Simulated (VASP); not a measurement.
# MgReO4 (Cmmm) in VASP: a series of runs, part 2 of 2

VASP 6.6.1. Earlier steps stand in the parts before.

## Step 3: Single point, r2SCAN

POSCAR reads:

```
MgReO4
1.0
    3.2615590000     -3.3636000000      0.0000000000
    3.2615590000      3.3636000000      0.0000000000
    0.0000000000      0.0000000000      3.1035690000
Mg Re O
1 1 4
Direct
    0.0000000000      0.0000000000      0.0000000000
    0.5000000000      0.5000000000      0.5000000000
    0.2167730000      0.2167730000      0.5000000000
    0.6880160000      0.3119840000      0.0000000000
    0.3119840000      0.6880160000      0.0000000000
    0.7832270000      0.7832270000      0.5000000000
```

INCAR.step1 reads:

```
  PREC = Accurate
  ENCUT = 920
  ISMEAR = 0
  SIGMA = 0.2
  LREAL = F
  LASPH = T
  NELM = 120
  NBANDS = 34
  GGA = PE
  ALGO = Normal
  EDIFF = 1E-5
  LWAVE = T
  LCHARG = F
  GGA_COMPAT = F
```

INCAR.step2 reads:

```
  PREC = Accurate
  ENCUT = 920
  EDIFF = 1E-6
  ISMEAR = 0
  SIGMA = 0.2
  LREAL = F
  LASPH = T
  NELM = 120
  ALGO = Normal
  ISIF = 2
  LWAVE = F
  LCHARG = F
  METAGGA = R2SCAN
  LMIXTAU = T
  NBANDS = 34
  ISTART = 1
  GGA_COMPAT = F
```

KPOINTS reads:

```
regular mesh
0
Gamma
  5 5 7
```

Potentials or basis: VASP PAW PBE potentials, release 64 (Mg_sv, Re_sv_GW, O).

Launch:

```sh
> cat potpaw_PBE.64/Mg_sv/POTCAR potpaw_PBE.64/Re_sv_GW/POTCAR potpaw_PBE.64/O/POTCAR > POTCAR
> cp INCAR.step1 INCAR
> mpirun -np 1 vasp_std > vasp.out
> cp INCAR.step2 INCAR
> mpirun -np 1 vasp_std > vasp.out
```

OUTCAR:

```text
PREC = Accurate
   ENCUT = 920
   EDIFF = 1E-6
   ISMEAR = 0
   LREAL = F
   LASPH = T
   NELM = 120
   ISIF = 2
   METAGGA = R2SCAN
   ISTART = 1

 ion  position               nearest neighbor table
   1  0.000  0.000  0.000-   4 2.10   5 2.10   3 2.10   6 2.10   3 2.10   6 2.10
   2  0.500  0.500  0.500-   3 1.85   6 1.85   5 2.00   4 2.00   4 2.00   5 2.00
   3  0.217  0.217  0.500-   2 1.85   1 2.10   1 2.10
   4  0.688  0.312  0.000-   2 2.00   2 2.00   1 2.10
   5  0.312  0.688  0.000-   2 2.00   2 2.00   1 2.10
   6  0.783  0.783  0.500-   2 1.85   1 2.10   1 2.10

  LATTYP: Found a base centered orthorhombic cell.
[... 1095 lines left out ...]
  -------------------------------------------------------------------------------------
  Total       -4.8995316     -2.9717900     -4.1403129      0.0000000      0.0000000      0.0000000
  in kB     -115.2773982    -69.9210146    -97.4143115      0.0000000      0.0000000      0.0000000
  external PRESSURE =     -94.2042414 kB  Pullay stress =       0.0000000 kB

 VOLUME and BASIS-vectors are now :
 -----------------------------------------------------------------------------
  energy-cutoff  :      920.00
  volume of cell :       68.10
      direct lattice vectors                 reciprocal lattice vectors
     3.261559000 -3.363600000  0.000000000     0.153300921 -0.148650256  0.000000000
     3.261559000  3.363600000  0.000000000     0.153300921  0.148650256  0.000000000
     0.000000000  0.000000000  3.103569000     0.000000000  0.000000000  0.322209688

 POSITION                                       TOTAL-FORCE (eV/Angst)
 -----------------------------------------------------------------------------------
      0.00000      0.00000      0.00000         0.000000      0.000000      0.000000
      3.26156      0.00000      1.55178         0.000000      0.000000      0.000000
      1.41404      0.00000      1.55178         0.822018      0.000000      0.000000
      3.26156     -1.26482      0.00000         0.000000      0.746383      0.000000
      3.26156      1.26482      0.00000         0.000000     -0.746383      0.000000
      5.10908      0.00000      1.55178        -0.822018      0.000000     -0.000000
 -----------------------------------------------------------------------------------
    total drift:                                0.000000     -0.000000     -0.000000

  FREE ENERGIE OF THE ION-ELECTRON SYSTEM (eV)
  ---------------------------------------------------
  free  energy   TOTEN  =       -94.8630044215 eV

  energy  without entropy=      -94.8061496612  energy(sigma->0) =      -94.83457704
```

OSZICAR.step1:

```text
N       E                     dE             d eps       ncg     rms          rms(c)
DAV:   1     0.646838148443E+03    0.64684E+03   -0.40358E+04  2448   0.232E+03
DAV:   2    -0.182668601929E+02   -0.66511E+03   -0.64262E+03  3152   0.540E+02
DAV:   3    -0.609464734234E+02   -0.42680E+02   -0.42260E+02  3080   0.136E+02
DAV:   4    -0.624514107308E+02   -0.15049E+01   -0.14999E+01  3700   0.207E+01
DAV:   5    -0.624645216182E+02   -0.13111E-01   -0.13108E-01  3026   0.196E+00    0.701E+01
DAV:   6    -0.485278143815E+02    0.13937E+02   -0.46904E+01  2616   0.416E+01    0.103E+02
DAV:   7    -0.476288249258E+02    0.89899E+00   -0.30894E+00  2802   0.104E+01    0.530E+01
DAV:   8    -0.470810786547E+02    0.54775E+00   -0.16400E+00  2668   0.824E+00    0.245E+01
DAV:   9    -0.471042938807E+02   -0.23215E-01   -0.15189E-01  3028   0.323E+00    0.134E+01
DAV:  10    -0.470693560005E+02    0.34938E-01   -0.25172E-02  2884   0.139E+00    0.871E+00
DAV:  11    -0.470665982233E+02    0.27578E-02   -0.11342E-02  3154   0.676E-01    0.365E+00
DAV:  12    -0.470674034425E+02   -0.80522E-03   -0.52368E-03  2714   0.513E-01    0.200E+00
DAV:  13    -0.470661274532E+02    0.12760E-02   -0.11114E-03  2700   0.253E-01    0.907E-01
DAV:  14    -0.470661291855E+02   -0.17323E-05   -0.15672E-04  2828   0.640E-02    0.522E-01
DAV:  15    -0.470661276379E+02    0.15476E-05   -0.42517E-06  1770   0.180E-02
   1 F= -.47066128E+02 E0= -.47035762E+02  d E =-.607305E-01
```

Run time: 5.6 min. Hardware: 1 thread of Intel Xeon 6975P-C (Granite Rapids), shared host; peak memory 0.42 GiB.

What came out:

```yaml
Free_energy: -94.8630 eV
Pressure: -9.4 GPa
Largest_force: 0.822 eV/Å
Band_gap_on_the_k_mesh: zero (an odd number of electrons rules out a gap without spin polarisation)
```

Forces in eV/Å, atoms in the order of the input:
```
Mg   0.000  0.000  0.000
Re   0.000  0.000  0.000
O    0.822  0.000  0.000
O    0.000  0.746  0.000
O    0.000 -0.746  0.000
O   -0.822  0.000  0.000
```

Levels at points of the mesh, in eV from the Fermi level:
```tsv
k point	band 23	band 24	band 25	band 26	band 27	band 28
(0.00, 0.00, 0.00)	-2.10	-1.50	-0.63	1.14	1.66	5.32
```

Caveat: the cell stands under tension; the PAW data sets were made with another functional, which shifts forces and pressure a little; spin-orbit coupling is left out, which moves the levels of the heavy elements; an odd number of electrons without spin polarisation forces a metal; a magnetic or distorted state may lie lower.

## Step 4: Single point, r2SCAN

POSCAR is that of step 3.

INCAR.step1 reads:

```
PREC = Accurate
ENCUT = 920
ISMEAR = 0
SIGMA = 0.5
LREAL = False
LASPH = True
NELM = 120
NBANDS = 34
GGA = PE
ALGO = Normal
EDIFF = 1E-5
LWAVE = True
LCHARG = False
GGA_COMPAT = False
```

INCAR.step2 reads:

```
PREC = Accurate
ENCUT = 920
EDIFF = 1E-6
ISMEAR = 0
SIGMA = 0.5
LREAL = False
LASPH = True
NELM = 120
ALGO = Normal
ISIF = 2
LWAVE = False
LCHARG = False
METAGGA = R2SCAN
LMIXTAU = True
NBANDS = 34
ISTART = 1
GGA_COMPAT = False
```

KPOINTS reads:

```
Automatic mesh
0
Gamma
  5 5 7
```

Launch:

```sh
> cat potpaw_PBE.64/Mg_sv/POTCAR potpaw_PBE.64/Re_sv_GW/POTCAR potpaw_PBE.64/O/POTCAR > POTCAR
> cp INCAR.step1 INCAR
> mpirun -np 1 vasp_std > vasp.out
> cp INCAR.step2 INCAR
> mpirun -np 1 vasp_std > vasp.out
```

Wall time 12 min (1 thread of Intel Xeon Platinum 8488C (Sapphire Rapids), shared host); peak memory 0.41 GiB.

It converged, with:

* Free energy: -94.9782 eV
* Pressure: -9.3 GPa
* Largest force: 0.822 eV/Å
* Band gap on the k mesh: zero (an odd number of electrons rules out a gap without spin polarisation)

Forces in eV/Å, atoms in the order of the input:
```
Mg   0.000  0.000  0.000
Re   0.000  0.000  0.000
O    0.822  0.000  0.000
O    0.000  0.565  0.000
O    0.000 -0.565  0.000
O   -0.822  0.000  0.000
```

Stress tensor (GPa, compression positive):
```
-11.45   0.00   0.00
  0.00  -6.03   0.00
  0.00   0.00 -10.38
```

Levels at points of the mesh, in eV from the Fermi level:
```
           k point  band 22  band 23  band 24  band 25  band 26  band 27  band 28  band 29
(0.00, 0.00, 0.00)    -2.16    -2.08    -1.48    -0.62     1.14     1.67     5.34     5.69
```

Caveat: the stress differs along the axes, from -11 to -6 GPa; so wide a smearing shifts energies and pressures; the PAW data sets were made with another functional, which shifts forces and pressure a little; spin-orbit coupling is left out, which moves the levels of the heavy elements; an odd number of electrons without spin polarisation forces a metal; a magnetic or distorted state may lie lower.

## Step 5: Single point, r2SCAN

POSCAR is that of step 4.

INCAR.step1 reads:

```
SYSTEM = MgReO4
PREC = Accurate
ENCUT = 920
ISMEAR = 0
SIGMA = 0.1
LREAL = .False.
LASPH = .True.
NELM = 120
NBANDS = 34
GGA = PE
ALGO = Normal
EDIFF = 1E-5
LWAVE = .True.
LCHARG = .False.
GGA_COMPAT = .False.
```

INCAR.step2 reads:

```
SYSTEM = MgReO4
PREC = Accurate
ENCUT = 920
EDIFF = 1E-6
ISMEAR = 0
SIGMA = 0.1
LREAL = .False.
LASPH = .True.
NELM = 120
ALGO = Normal
ISIF = 2
LWAVE = .False.
LCHARG = .False.
METAGGA = R2SCAN
LMIXTAU = .True.
NBANDS = 34
ISTART = 1
GGA_COMPAT = .False.
```

KPOINTS reads:

```
Automatic mesh
0
Gamma
  5 5 7
  0 0 0
```

Launch:

```sh
> cat potpaw_PBE.64/Mg_sv/POTCAR potpaw_PBE.64/Re_sv_GW/POTCAR potpaw_PBE.64/O/POTCAR > POTCAR
> cp INCAR.step1 INCAR
> mpirun -np 1 vasp_std > vasp.out
> cp INCAR.step2 INCAR
> mpirun -np 1 vasp_std > vasp.out
```

Run time: 9.6 min. Hardware: 1 thread of Intel Xeon Platinum 8259CL at 2.50GHz (Skylake/Cascade Lake), shared host; peak memory 0.42 GiB.

Results (log left out):

```yaml
Free_energy: -94.8392 eV
Pressure: -9.4 GPa
Largest_force: 0.945 eV/Å
Band_gap_on_the_k_mesh: zero (an odd number of electrons rules out a gap without spin polarisation)
```

Forces in eV/Å, atoms in the order of the input:
```
Mg   0.000  0.000  0.000
Re   0.000  0.000  0.000
O    0.820  0.000  0.000
O    0.000  0.945  0.000
O    0.000 -0.945  0.000
O   -0.820  0.000  0.000
```

Stress tensor (GPa, compression positive):
```
-11.59   0.00   0.00
  0.00  -8.02   0.00
  0.00   0.00  -8.69
```

Levels at points of the mesh, in eV from the Fermi level:
| k point | band 22 | band 23 | band 24 | band 25 | band 26 | band 27 | band 28 | band 29 |
| --- | --- | --- | --- | --- | --- | --- | --- | --- |
| (0.00, 0.00, 0.00) | -2.19 | -2.10 | -1.51 | -0.62 | 1.16 | 1.67 | 5.33 | 5.70 |

Caveat: the cell stands under tension; the PAW data sets were made with another functional, which shifts forces and pressure a little; spin-orbit coupling is left out, which moves the levels of the heavy elements; an odd number of electrons without spin polarisation forces a metal; a magnetic or distorted state may lie lower.

## Step 6: Summary

```csv
smearing,gap on the mesh (eV),pressure (GPa),largest force (eV/Å)
gaussian 0.3 eV,none,-9.4,0.82
gaussian 0.2 eV,none,-9.4,0.82
gaussian 0.5 eV,none,-9.3,0.82
gaussian 0.1 eV,none,-9.4,0.94
```

Alike in all rows: task single point; level r2SCAN; potentials or basis VASP PAW PBE potentials, release 64 (Mg_sv, Re_sv_GW, O); no spin polarisation; cell as given; k mesh 5 × 5 × 7; cutoff (eV) 920.

Caveats: the PAW data sets were made with another functional, which shifts forces and pressure a little; spin-orbit coupling is left out, which moves the levels of the heavy elements; an odd number of electrons without spin polarisation forces a metal; a magnetic or distorted state may lie lower; so wide a smearing shifts energies and pressures (at least some runs); the cell stands under tension (at least some runs); the stress differs along the axes, from -12 to -6 GPa (at least some runs).

Total energies depend on the potentials used, so only differences within one code and one set of settings carry meaning.
